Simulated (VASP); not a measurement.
# RhN2 (Pnnm) in VASP: further runs

The runs below take RhN2 through single point, with PBEsol.

Program: VASP 6.6.1. These are calculated values, not measurements. Logs are shortened: lines on timing, memory, paths and dates and some standing lists are left out, and cuts for length are marked.

### 1 The cell of the first run

Symmetry: Pnnm, No. 58, orthorhombic system. Conventional cell: a = 4.088 Å, b = 4.918 Å, c = 2.835 Å, α = 90.00°, β = 90.00°, γ = 90.00°. Rh (site symmetry 2/m) has 12 N at 2.10 to 2.94 Å and 2 Rh at 2.83 Å within 3.0 Å. N (site symmetry m) has 1 N at 1.30 Å within 1.7 Å.

### 2 Single point, PBEsol

The input, INCAR:

```
  PREC = Accurate
  ENCUT = 520
  EDIFF = 1E-6
  ISMEAR = 1
  SIGMA = 0.3
  LREAL = False
  LASPH = True
  NELM = 80
  ALGO = Normal
  ISIF = 2
  LWAVE = False
  LCHARG = False
  GGA = PS
  NBANDS = 34
```

The input, KPOINTS:

```
Automatic mesh
0
Gamma
  6 5 9
```

The input, POSCAR:

```
RhN2
1.0
    4.0875420000      0.0000000000      0.0000000000
    0.0000000000      4.9176890000      0.0000000000
    0.0000000000      0.0000000000      2.8345250000
Rh N
2 4
Direct
    0.5000000000      0.5000000000      0.5000000000
    0.0000000000      0.0000000000      0.0000000000
    0.3785140000      0.9149360000      0.5000000000
    0.6214860000      0.0850640000      0.5000000000
    0.1214860000      0.4149360000      0.0000000000
    0.8785140000      0.5850640000      0.0000000000
```

Potentials or basis: VASP PAW PBE potentials, release 64 (Rh_pv, N).

Launch:

```
> cat potpaw_PBE.64/Rh_pv/POTCAR potpaw_PBE.64/N/POTCAR > POTCAR
> mpirun -np 1 vasp_std > vasp.out
```

OUTCAR:

```text
PREC = Accurate
   ENCUT = 520
   EDIFF = 1E-6
   ISMEAR = 1
   LREAL = False
   LASPH = True
   NELM = 80
   ISIF = 2
   GGA = PS

 ion  position               nearest neighbor table
   1  0.500  0.500  0.500-   3 2.10   4 2.10   5 2.14   6 2.14   5 2.14   6 2.14
   2  0.000  0.000  0.000-   5 2.10   6 2.10   3 2.14   4 2.14   3 2.14   4 2.14
   3  0.379  0.915  0.500-   4 1.30   1 2.10   2 2.14   2 2.14
   4  0.621  0.085  0.500-   3 1.30   1 2.10   2 2.14   2 2.14
   5  0.121  0.415  0.000-   6 1.30   2 2.10   1 2.14   1 2.14
   6  0.879  0.585  0.000-   5 1.30   2 2.10   1 2.14   1 2.14

  LATTYP: Found a simple orthorhombic cell.
 ALAT       =     2.8345250000
 B/A-ratio  =     1.4420553708
 C/A-ratio  =     1.7349252520

  Lattice vectors:

 A1 = (   0.0000000000,   0.0000000000,   2.8345250000)
 A2 = (   4.0875420000,   0.0000000000,   0.0000000000)
 A3 = (   0.0000000000,   4.9176890000,   0.0000000000)

Analysis of symmetry for initial positions (statically):
=====================================================================
 Subroutine PRICEL returns:
 Original cell was already a primitive cell.

 Routine SETGRP: Setting up the symmetry group for a
 simple orthorhombic supercell.

 Subroutine GETGRP returns: Found  8 space group operations
 (whereof  4 operations were pure point group operations)
 out of a pool of  8 trial point group operations.

The static configuration has the point symmetry C_2h.
 The point group associated with its full space group is D_2h.

Analysis of symmetry for dynamics (positions and initial velocities):
=====================================================================
 Subroutine PRICEL returns:
 Original cell was already a primitive cell.

 Routine SETGRP: Setting up the symmetry group for a
 simple orthorhombic supercell.

 Subroutine GETGRP returns: Found  8 space group operations
 (whereof  4 operations were pure point group operations)
 out of a pool of  8 trial point group operations.

The dynamic configuration has the point symmetry C_2h.
 The point group associated with its full space group is D_2h.

 Subroutine INISYM returns: Found  8 space group operations
 (whereof  4 operations are pure point group operations),
 and found     1 'primitive' translations

----------------------------------------------------------------------------------------

                                     Primitive cell

  volume of cell :      56.9775

  direct lattice vectors                    reciprocal lattice vectors
     4.087542000  0.000000000  0.000000000     0.244645804  0.000000000  0.000000000
     0.000000000  4.917689000  0.000000000     0.000000000  0.203347548  0.000000000
     0.000000000  0.000000000  2.834525000     0.000000000  0.000000000  0.352792796

  length of vectors
     4.087542000  4.917689000  2.834525000     0.244645804  0.203347548  0.352792796

  position of ions in fractional coordinates (direct lattice)
     0.500000000  0.500000000  0.500000000
     0.000000000  0.000000000  0.000000000
     0.378514000  0.914936000  0.500000000
     0.621486000  0.085064000  0.500000000
     0.121486000  0.414936000  0.000000000
     0.878514000  0.585064000  0.000000000

  ion indices of the primitive-cell ions
   primitive index   ion index
                 1           1
                 2           2
                 3           3
                 4           4
                 5           5
                 6           6

----------------------------------------------------------------------------------------

 KPOINTS: Automatic mesh

Automatic generation of k-mesh.
 Grid dimensions read from file:
 generate k-points for:    6    5    9

 Generating k-lattice:

  Cartesian coordinates                     Fractional coordinates (reciprocal lattice)
     0.040774301  0.000000000  0.000000000     0.166666667  0.000000000  0.000000000
     0.000000000  0.040669510  0.000000000     0.000000000  0.200000000  0.000000000
     0.000000000  0.000000000  0.039199200     0.000000000  0.000000000  0.111111111

  Length of vectors
     0.040774301  0.040669510  0.039199200

  Shift w.r.t. Gamma in fractional coordinates (k-lattice)
     0.000000000  0.000000000  0.000000000

 Subroutine IBZKPT returns following result:
 ===========================================

 Found     60 irreducible k-points:

 Following reciprocal coordinates:
            Coordinates               Weight
  0.000000  0.000000  0.000000      1.000000
  0.166667  0.000000  0.000000      2.000000
  0.333333  0.000000  0.000000      2.000000
  0.500000  0.000000  0.000000      1.000000
  0.000000  0.200000  0.000000      2.000000
  0.166667  0.200000  0.000000      4.000000
[... 16 lines left out ...]
  0.333333  0.400000  0.111111      8.000000
  0.500000  0.400000  0.111111      4.000000
 [... further k-points ...]
   k-points           NKPTS =     60   k-points in BZ     NKDIM =     60   number of bands    NBANDS=     34
   number of dos      NEDOS =    301   number of ions     NIONS =      6
   total plane-waves  NPLWV =  28800
   dimension x,y,z NGX =    30 NGY =   40 NGZ =   24
   dimension x,y,z NGXF=    60 NGYF=   80 NGZF=   48
   ions per type =               2   4
   NGX,Y,Z   is equivalent  to a cutoff of  12.20, 13.52, 14.08 a.u.
   NGXF,Y,Z  is equivalent  to a cutoff of  24.40, 27.04, 28.15 a.u.
 SYSTEM =  unknown system
   PREC   = accura    normal or accurate (medium, high low for compatibility)
   ISTART =      0    job   : 0-new  1-cont  2-samecut
   ICHARG =      2    charge: 1-file 2-atom 10-const
   ISPIN  =      1    spin polarized calculation?
   LNONCOLLINEAR =      F non collinear calculations
   LSORBIT =      F    spin-orbit coupling
   LASPH  =      T    aspherical Exc in radial PAW
   ENCUT  =  520.0 eV  38.22 Ry    6.18 a.u.   7.60  9.14  5.27*2*pi/ulx,y,z
   NELM   =     80;   NELMIN=  2; NELMDL= -5     # of ELM steps
   EDIFF  = 0.1E-05   stopping-criterion for ELM
   LREAL  =      F    real-space projection
   EDIFFG = 0.1E-04   stopping-criterion for IOM
   NSW    =      0    number of steps for IOM
   IBRION =     -1    ionic relax: 0-MD 1-quasi-New 2-CG
   NFREE  =      0    steps in history (QN), initial steepest desc. (CG)
   ISIF   =      2    stress and relaxation
   ISYM   =      2    0-nonsym 1-usesym 2-fastsym
   POTIM  = 0.5000    time-step for ionic-motion
   TEBEG  =    0.0;   TEEND  =   0.0 temperature during run
   PSTRESS=    0.0 pullay stress
   NELECT =      50.0000    total number of electrons
   NUPDOWN=      -1.0000    fix difference up-down
   EMIN   =  10.00;   EMAX   =-10.00  energy-range for DOS
   EFERMI =   0.00;   METHOD = LEGACY
   ISMEAR =     1;   SIGMA  =   0.30  broadening in eV -4-tet -1-fermi 0-gaus
   EFERMI_NEDOS =   21; number of points for ismear=-14 and -15
   IALGO  =     38    algorithm
   IMIX   =      4    mixing-type and parameters
     AMIX     =   0.40;   BMIX     =  1.00
     AMIX_MAG =   1.60;   BMIX_MAG =  1.00
  volume/ion in A,a.u.               =       9.50        64.08
  Fermi-wavevector in a.u.,A,eV,Ry     =   1.567342  2.961846 33.423520  2.456559
  Thomas-Fermi vector in A             =   2.669536
   LORBIT       =      0    0 simple, 1 ext, 2 COOP (PROOUT), +10 PAW based schemes
   GGA     = PS    functional components
   LHFCALC =     F    Hartree Fock is set to
   AEXX    =    0.0000 exact exchange contribution
   IVDW    =     0    specifies the selected vdW correction
   LEPSILON=     F    determine dielectric tensor
   LRPA    =     F    only Hartree local field effects (RPA)
 non-spin polarized calculation
 Methfessel and Paxton  Order N= 1 SIGMA  =   0.30
  energy-cutoff  :      520.00
  volume of cell :       56.98
 maximum number of plane-waves:      1554
   NGX = 15   NGY = 19   NGZ = 11

 number of electron      50.0000005 magnetization

 Free energy of the ion-electron system (eV)
  ---------------------------------------------------
  ext. energy  EPLUGINS =         0.00000000
  ---------------------------------------------------
  free energy    TOTEN  =       -49.53115929 eV

  energy without entropy =      -49.52263931  energy(sigma->0) =      -49.52831930

 E-fermi :   8.8380     XC(G=0): -13.1398

 val. band max:        8.8337216714   @ k =   0.1667   0.4000   0.1111
 cond. band min:       8.8460463979   @ k =   0.0000   0.4000   0.4444
 fundamental gap:      0.0123247265
 Fermi energy:         8.8380134154

 k-point     1 :       0.0000    0.0000    0.0000
  band No.  band energies     occupation
      1     -38.1027      2.00000
      2     -38.0945      2.00000
      3     -38.0342      2.00000
      4     -38.0244      2.00000
      5     -37.9077      2.00000
      6     -37.8833      2.00000
[... 26 lines left out ...]
     33      17.2880      0.00000
     34      19.4875      0.00000

 k-point     2 :       0.1667    0.0000    0.0000
  band No.  band energies     occupation
      1     -38.1027      2.00000
      2     -38.0955      2.00000
      3     -38.0335      2.00000
      4     -38.0250      2.00000
      5     -37.9067      2.00000
      6     -37.8854      2.00000
[... 26 lines left out ...]
     33      18.1826      0.00000
     34      18.6452      0.00000

 k-point     3 :       0.3333    0.0000    0.0000
  band No.  band energies     occupation
      1     -38.1023      2.00000
      2     -38.0979      2.00000
      3     -38.0315      2.00000
      4     -38.0266      2.00000
      5     -37.9035      2.00000
      6     -37.8910      2.00000
[... 26 lines left out ...]
     33      18.8289      0.00000
     34      19.2215      0.00000

 k-point     4 :       0.5000    0.0000    0.0000
  band No.  band energies     occupation
      1     -38.1007      2.00000
      2     -38.1007      2.00000
      3     -38.0290      2.00000
      4     -38.0290      2.00000
      5     -37.8978      2.00000
      6     -37.8978      2.00000
[... 26 lines left out ...]
     33      18.9952      0.00000
     34      18.9952      0.00000

 k-point     5 :       0.0000    0.2000    0.0000
  band No.  band energies     occupation
      1     -38.1014      2.00000
      2     -38.0948      2.00000
      3     -38.0332      2.00000
      4     -38.0253      2.00000
      5     -37.9061      2.00000
      6     -37.8863      2.00000
[... 621 lines left out ...]
 k-point    22 :       0.1667    0.4000    0.1111
  band No.  band energies     occupation
      1     -38.0964      2.00000
      2     -38.0942      2.00000
      3     -38.0591      2.00000
      4     -38.0567      2.00000
      5     -37.8973      2.00000
      6     -37.8910      2.00000
[... 26 lines left out ...]
     33      19.3882      0.00000
     34      19.9698      0.00000

 k-point    23 :       0.3333    0.4000    0.1111
  band No.  band energies     occupation
      1     -38.0987      2.00000
      2     -38.0973      2.00000
      3     -38.0584      2.00000
      4     -38.0569      2.00000
      5     -37.8953      2.00000
      6     -37.8916      2.00000
[... 26 lines left out ...]
     33      18.3514      0.00000
     34      18.8338      0.00000

 k-point    24 :       0.5000    0.4000    0.1111
  band No.  band energies     occupation
      1     -38.0994      2.00000
      2     -38.0994      2.00000
      3     -38.0576      2.00000
      4     -38.0576      2.00000
      5     -37.8931      2.00000
      6     -37.8931      2.00000
[... 26 lines left out ...]
     33      17.8810      0.00000
     34      17.8810      0.00000

 [... further k-points ...]

------------------------ aborting loop because EDIFF is reached ----------------------------------------

  FORCE on cell =-STRESS in cart. coord.  units (eV):
  Direction    XX          YY          ZZ          XY          YZ          ZX
  --------------------------------------------------------------------------------------
  -------------------------------------------------------------------------------------
  Total       -4.8900765     -4.7934862     -4.3674294      0.0000000      0.0000000      0.0000000
  in kB     -137.5063182   -134.7902530   -122.8097625      0.0000000      0.0000000      0.0000000
  external PRESSURE =    -131.7021112 kB  Pullay stress =       0.0000000 kB

 VOLUME and BASIS-vectors are now :
 -----------------------------------------------------------------------------
  energy-cutoff  :      520.00
  volume of cell :       56.98
      direct lattice vectors                 reciprocal lattice vectors
     4.087542000  0.000000000  0.000000000     0.244645804  0.000000000  0.000000000
     0.000000000  4.917689000  0.000000000     0.000000000  0.203347548  0.000000000
     0.000000000  0.000000000  2.834525000     0.000000000  0.000000000  0.352792796

 POSITION                                       TOTAL-FORCE (eV/Angst)
 -----------------------------------------------------------------------------------
      2.04377      2.45884      1.41726         0.000000     -0.000000      0.000000
      0.00000      0.00000      0.00000         0.000000     -0.000000      0.000000
      1.54719      4.49937      1.41726        -0.206620     -0.122238      0.000000
      2.54035      0.41832      1.41726         0.206620      0.122238     -0.000000
      0.49658      2.04053      0.00000         0.206620     -0.122238     -0.000000
      3.59096      2.87716      0.00000        -0.206620      0.122238      0.000000
 -----------------------------------------------------------------------------------
    total drift:                               -0.000000      0.000000     -0.000000

  FREE ENERGIE OF THE ION-ELECTRON SYSTEM (eV)
  ---------------------------------------------------
  free  energy   TOTEN  =       -49.5311592917 eV

  energy  without entropy=      -49.5226393063  energy(sigma->0) =      -49.52831930
```

It took 69 s on 1 thread of AMD EPYC 7R13 (Zen 3), shared host; peak memory 0.2 GiB.

What came out:

```
Free energy            : -49.5312 eV
Pressure               : -13.2 GPa
Largest force          : 0.240 eV/Å
Band gap on the k mesh : zero (bands 25 and 26 overlap by 2.04 eV)
```

Forces in eV/Å, atoms in the order of the input:
```
Rh   0.000  0.000  0.000
Rh   0.000  0.000  0.000
N   -0.207 -0.122  0.000
N    0.207  0.122  0.000
N    0.207 -0.122  0.000
N   -0.207  0.122  0.000
```

Stress tensor (GPa, compression positive):
```
-13.75   0.00   0.00
  0.00 -13.48   0.00
  0.00   0.00 -12.28
```

Caveat: the cell stands under tension; so wide a smearing shifts energies and pressures; the PAW data sets were made with another functional, which shifts forces and pressure a little.

### 3 Single point, PBEsol

The input, INCAR:

```
SYSTEM = RhN2
  ALGO = Normal
  EDIFF = 1E-7
  ENCUT = 520
  GGA = PS
  ISIF = 2
  ISMEAR = 1
  LASPH = .TRUE.
  LCHARG = .FALSE.
  LREAL = .FALSE.
  LWAVE = .FALSE.
  NBANDS = 34
  NELM = 80
  PREC = Accurate
  SIGMA = 0.2
```

The input, KPOINTS:

```
k-points
0
G
  6 5 9
  0 0 0
```

POSCAR is that of step 2.

Potentials or basis: VASP PAW PBE potentials, release 64 (Rh_pv, N).

Launch:

```
> cat potpaw_PBE.64/Rh_pv/POTCAR potpaw_PBE.64/N/POTCAR > POTCAR
> mpirun -np 1 vasp_std > vasp.out
```

Run time: 82 s. Hardware: 1 thread of AMD EPYC 7R13 (Zen 3), shared host; peak memory 0.2 GiB.

Results (log left out):

- Free energy: -49.5301 eV
- Pressure: -13.2 GPa
- Largest force: 0.227 eV/Å
- Band gap on the k mesh: zero (bands 25 and 26 overlap by 2.04 eV)

Forces on the atoms (eV/Å):
```
Rh   0.000  0.000  0.000
Rh   0.000  0.000  0.000
N   -0.198 -0.110  0.000
N    0.198  0.110  0.000
N    0.198 -0.110  0.000
N   -0.198  0.110  0.000
```

Stress tensor (GPa, compression positive):
```
-13.59   0.00   0.00
  0.00 -13.49   0.00
  0.00   0.00 -12.50
```

Levels at points of the mesh, in eV from the Fermi level:
```csv
k point,band 23,band 24,band 25,band 26,band 27,band 28
"(0.00, 0.00, 0.00)",-1.85,-1.72,-1.43,-1.21,2.52,4.51
"(0.50, 0.00, 0.00)",-1.46,-1.46,0.48,0.48,1.99,1.99
```

Caveat: the cell stands under tension; the PAW data sets were made with another functional, which shifts forces and pressure a little.
